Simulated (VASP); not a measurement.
# CaFe2As2 (I4/mmm) in VASP: notebook, part 2 of 2

VASP 6.6.1.

**4. Relaxation of shape and atoms at fixed volume, PBEsol (16.69 Å³/atom)**

The input, INCAR:

```
  ALGO = Fast
  EDIFF = 1E-6
  EDIFFG = -0.01
  ENCUT = 600
  GGA = PS
  IBRION = 2
  ISIF = 4
  ISMEAR = 0
  LASPH = T
  LCHARG = F
  LREAL = F
  LWAVE = F
  NELM = 100
  NSW = 50
  PREC = Accurate
  SIGMA = 0.1
```

The input, KPOINTS:

```
k-points
0
Gamma
  10 10 10
```

The input, POSCAR:

```
CaFe2As2
1.0
    0.0000000000      2.8229284103      5.2353597329
    2.8229259970      0.0000000000      5.2353597329
    2.8229259970      2.8229284103      0.0000000000
Ca Fe As
1 2 2
Direct
    0.5000000000      0.5000000000      0.5000000000
    0.2500000000      0.2500000000      0.2500000000
    0.7500000000      0.7500000000      0.7500000000
    0.8612567869      0.8612567869      0.1387432131
    0.1387432131      0.1387432131      0.8612567869
```

Potentials or basis: VASP PAW PBE potentials, release 64 (Ca_sv, Fe, As).

Launch:

```console
> cat potpaw_PBE.64/Ca_sv/POTCAR potpaw_PBE.64/Fe/POTCAR potpaw_PBE.64/As/POTCAR > POTCAR
> mpirun -np 1 vasp_std > vasp.out
```

OUTCAR:

```text
EDIFF = 1E-6
   EDIFFG = -0.01
   ENCUT = 600
   GGA = PS
   IBRION = 2
   ISIF = 4
   ISMEAR = 0
   LASPH = T
   LREAL = F
   NELM = 100
   NSW = 50
   PREC = Accurate

 ion  position               nearest neighbor table
   1  0.500  0.500  0.500-
   2  0.250  0.250  0.250-   4 2.31   4 2.31   5 2.31   5 2.31   3 2.82   3 2.82   3 2.82   3 2.82

   3  0.750  0.750  0.750-   4 2.31   4 2.31   5 2.31   5 2.31   2 2.82   2 2.82   2 2.82   2 2.82

   4  0.861  0.861  0.139-   3 2.31   3 2.31   2 2.31   2 2.31   5 2.91
   5  0.139  0.139  0.861-   3 2.31   3 2.31   2 2.31   2 2.31   4 2.91

  LATTYP: Found a body centered tetragonal cell.
 ALAT       =     3.9922219370
 C/A-ratio  =     2.6227799033

  Lattice vectors:

 A1 = (  -2.8229259970,   0.0000000000,   5.2353597329)
[... 386 lines left out ...]
  free energy    TOTEN  =       -33.16038641 eV

  energy without entropy =      -33.14883511  energy(sigma->0) =      -33.15461076

 E-fermi :   5.7693     XC(G=0): -11.1456

 val. band max:        5.7676778366   @ k =  -0.2000   0.3000   0.2000
 cond. band min:       5.7847280779   @ k =   0.4000   0.2000   0.0000
 fundamental gap:      0.0170502413
 Fermi energy:         5.7692728328

 k-point     1 :       0.0000    0.0000    0.0000
  band No.  band energies     occupation
      1     -35.0756      2.00000
      2     -16.1998      2.00000
      3     -16.1998      2.00000
      4     -16.1455      2.00000
      5      -7.3993      2.00000
      6      -4.9592      2.00000
[... 589 lines left out ...]
     21       7.7063      0.00000
     22       8.4660      0.00000

 [... further k-points ...]

------------------------ aborting loop because EDIFF is reached ----------------------------------------

  FORCE on cell =-STRESS in cart. coord.  units (eV):
  Direction    XX          YY          ZZ          XY          YZ          ZX
  --------------------------------------------------------------------------------------
  -------------------------------------------------------------------------------------
  Total       -2.3371735     -2.3371767     -2.3341552      0.0000000      0.0000000      0.0000000
  in kB      -44.8771902    -44.8772518    -44.8192350      0.0000000      0.0000000      0.0000000
  external PRESSURE =     -44.8578923 kB  Pullay stress =       0.0000000 kB
[... 20 lines left out ...]
  FREE ENERGIE OF THE ION-ELECTRON SYSTEM (eV)
  ---------------------------------------------------
  free  energy   TOTEN  =       -33.1603864140 eV

  energy  without entropy=      -33.1488351105  energy(sigma->0) =      -33.15461076

 reached required accuracy - stopping structural energy minimisation
```

OSZICAR:

```text
N       E                     dE             d eps       ncg     rms          rms(c)
DAV:   1     0.320213717845E+03    0.32021E+03   -0.17480E+04  4488   0.188E+03
DAV:   2    -0.700815357843E+01   -0.32722E+03   -0.32072E+03  4496   0.443E+02
DAV:   3    -0.348492738431E+02   -0.27841E+02   -0.27227E+02  7722   0.131E+02
[... 64 lines left out ...]
RMM:   3    -0.331604664690E+02    0.15967E-03   -0.10747E-03  4533   0.431E-01    0.688E-02
RMM:   4    -0.331603815655E+02    0.84903E-04   -0.34642E-04  4901   0.156E-01    0.111E-02
RMM:   5    -0.331603862318E+02   -0.46663E-05   -0.95727E-05  6026   0.608E-02    0.569E-03
RMM:   6    -0.331603859239E+02    0.30791E-06   -0.19432E-05  5466   0.321E-02    0.279E-03
RMM:   7    -0.331603864140E+02   -0.49008E-06   -0.61880E-06  3914   0.147E-02
   6 F= -.33160386E+02 E0= -.33154611E+02  d E =-.433210E-03
```

Wall time 14 min (1 thread of Intel Xeon Platinum 8488C (Sapphire Rapids), shared host); peak memory 0.47 GiB.

What came out:

```yaml
Free_energy: -33.1604 eV
Energy_gained_by_relaxing: 1.2 meV/atom
Ionic_steps: 6
Pressure_after_relaxing: -4.5 GPa
Band_gap_on_the_k_mesh: zero (bands 18 and 19 overlap by 1.07 eV)
```

The path:
```csv
step,energy change (eV),largest force (eV/Å),pressure (GPa),volume (Å³)
1,0.0000,0.2335,-5.42,83.44
2,-0.0046,0.0804,-4.94,83.44
3,-0.0055,0.0222,-4.58,83.44
4,-0.0055,0.0272,-4.55,83.44
5,-0.0059,0.0133,-4.52,83.44
6,-0.0060,0.0002,-4.49,83.44
```

Final structure:
```xyz
5
Lattice="0.0000 2.8114 5.2784 2.8114 0.0000 5.2784 2.8114 2.8114 0.0000" Properties=species:S:1:pos:R:3 pbc="T T T"
Ca    2.8114    2.8114    5.2784
Fe    1.4057    1.4057    2.6392
Fe    4.2171    4.2171    7.9176
As    2.8114    2.8114    9.0742
As    2.8114    2.8114    1.4826
```

Caveat: the PAW data sets were made with another functional, which shifts forces and pressure a little; the run has no spin polarisation. Spin polarisation is off, so any magnetic state and its effect on volume and gap are missing.

**5. The runs side by side**

```csv
task,potentials or basis,cell,cutoff (eV),gap on the mesh (eV),pressure (GPa),largest force (eV/Å)
single point,"VASP PAW PBE potentials, release 64 (Ca_sv, Fe_sv, As_d)","a = 5.987, b = 5.987, c = 3.973 Å, angles 70.6, 70.6, 38.8°, 5 atoms, atomic positions A",690,none,-5.0,0.02
relaxation of shape and atoms at fixed volume,"VASP PAW PBE potentials, release 64 (Ca_sv, Fe, As)","relaxed from a = 5.661, b = 5.661, c = 3.863 Å, angles 70.0, 70.0, 39.9°, 5 atoms, atomic positions B",600,none,8.1,0.01
relaxation of shape and atoms at fixed volume,"VASP PAW PBE potentials, release 64 (Ca_sv, Fe, As)","relaxed from a = 5.948, b = 5.948, c = 3.992 Å, angles 70.4, 70.4, 39.2°, 5 atoms, atomic positions C",600,none,-4.5,-
```

Alike in all rows: level PBEsol; no spin polarisation; k mesh 10 × 10 × 10; smearing gaussian 0.1 eV.

Caveats: the PAW data sets were made with another functional, which shifts forces and pressure a little; the run has no spin polarisation; the cell stands under tension (at least some runs).

Total energies depend on the potentials used, so only differences within one code and one set of settings carry meaning.
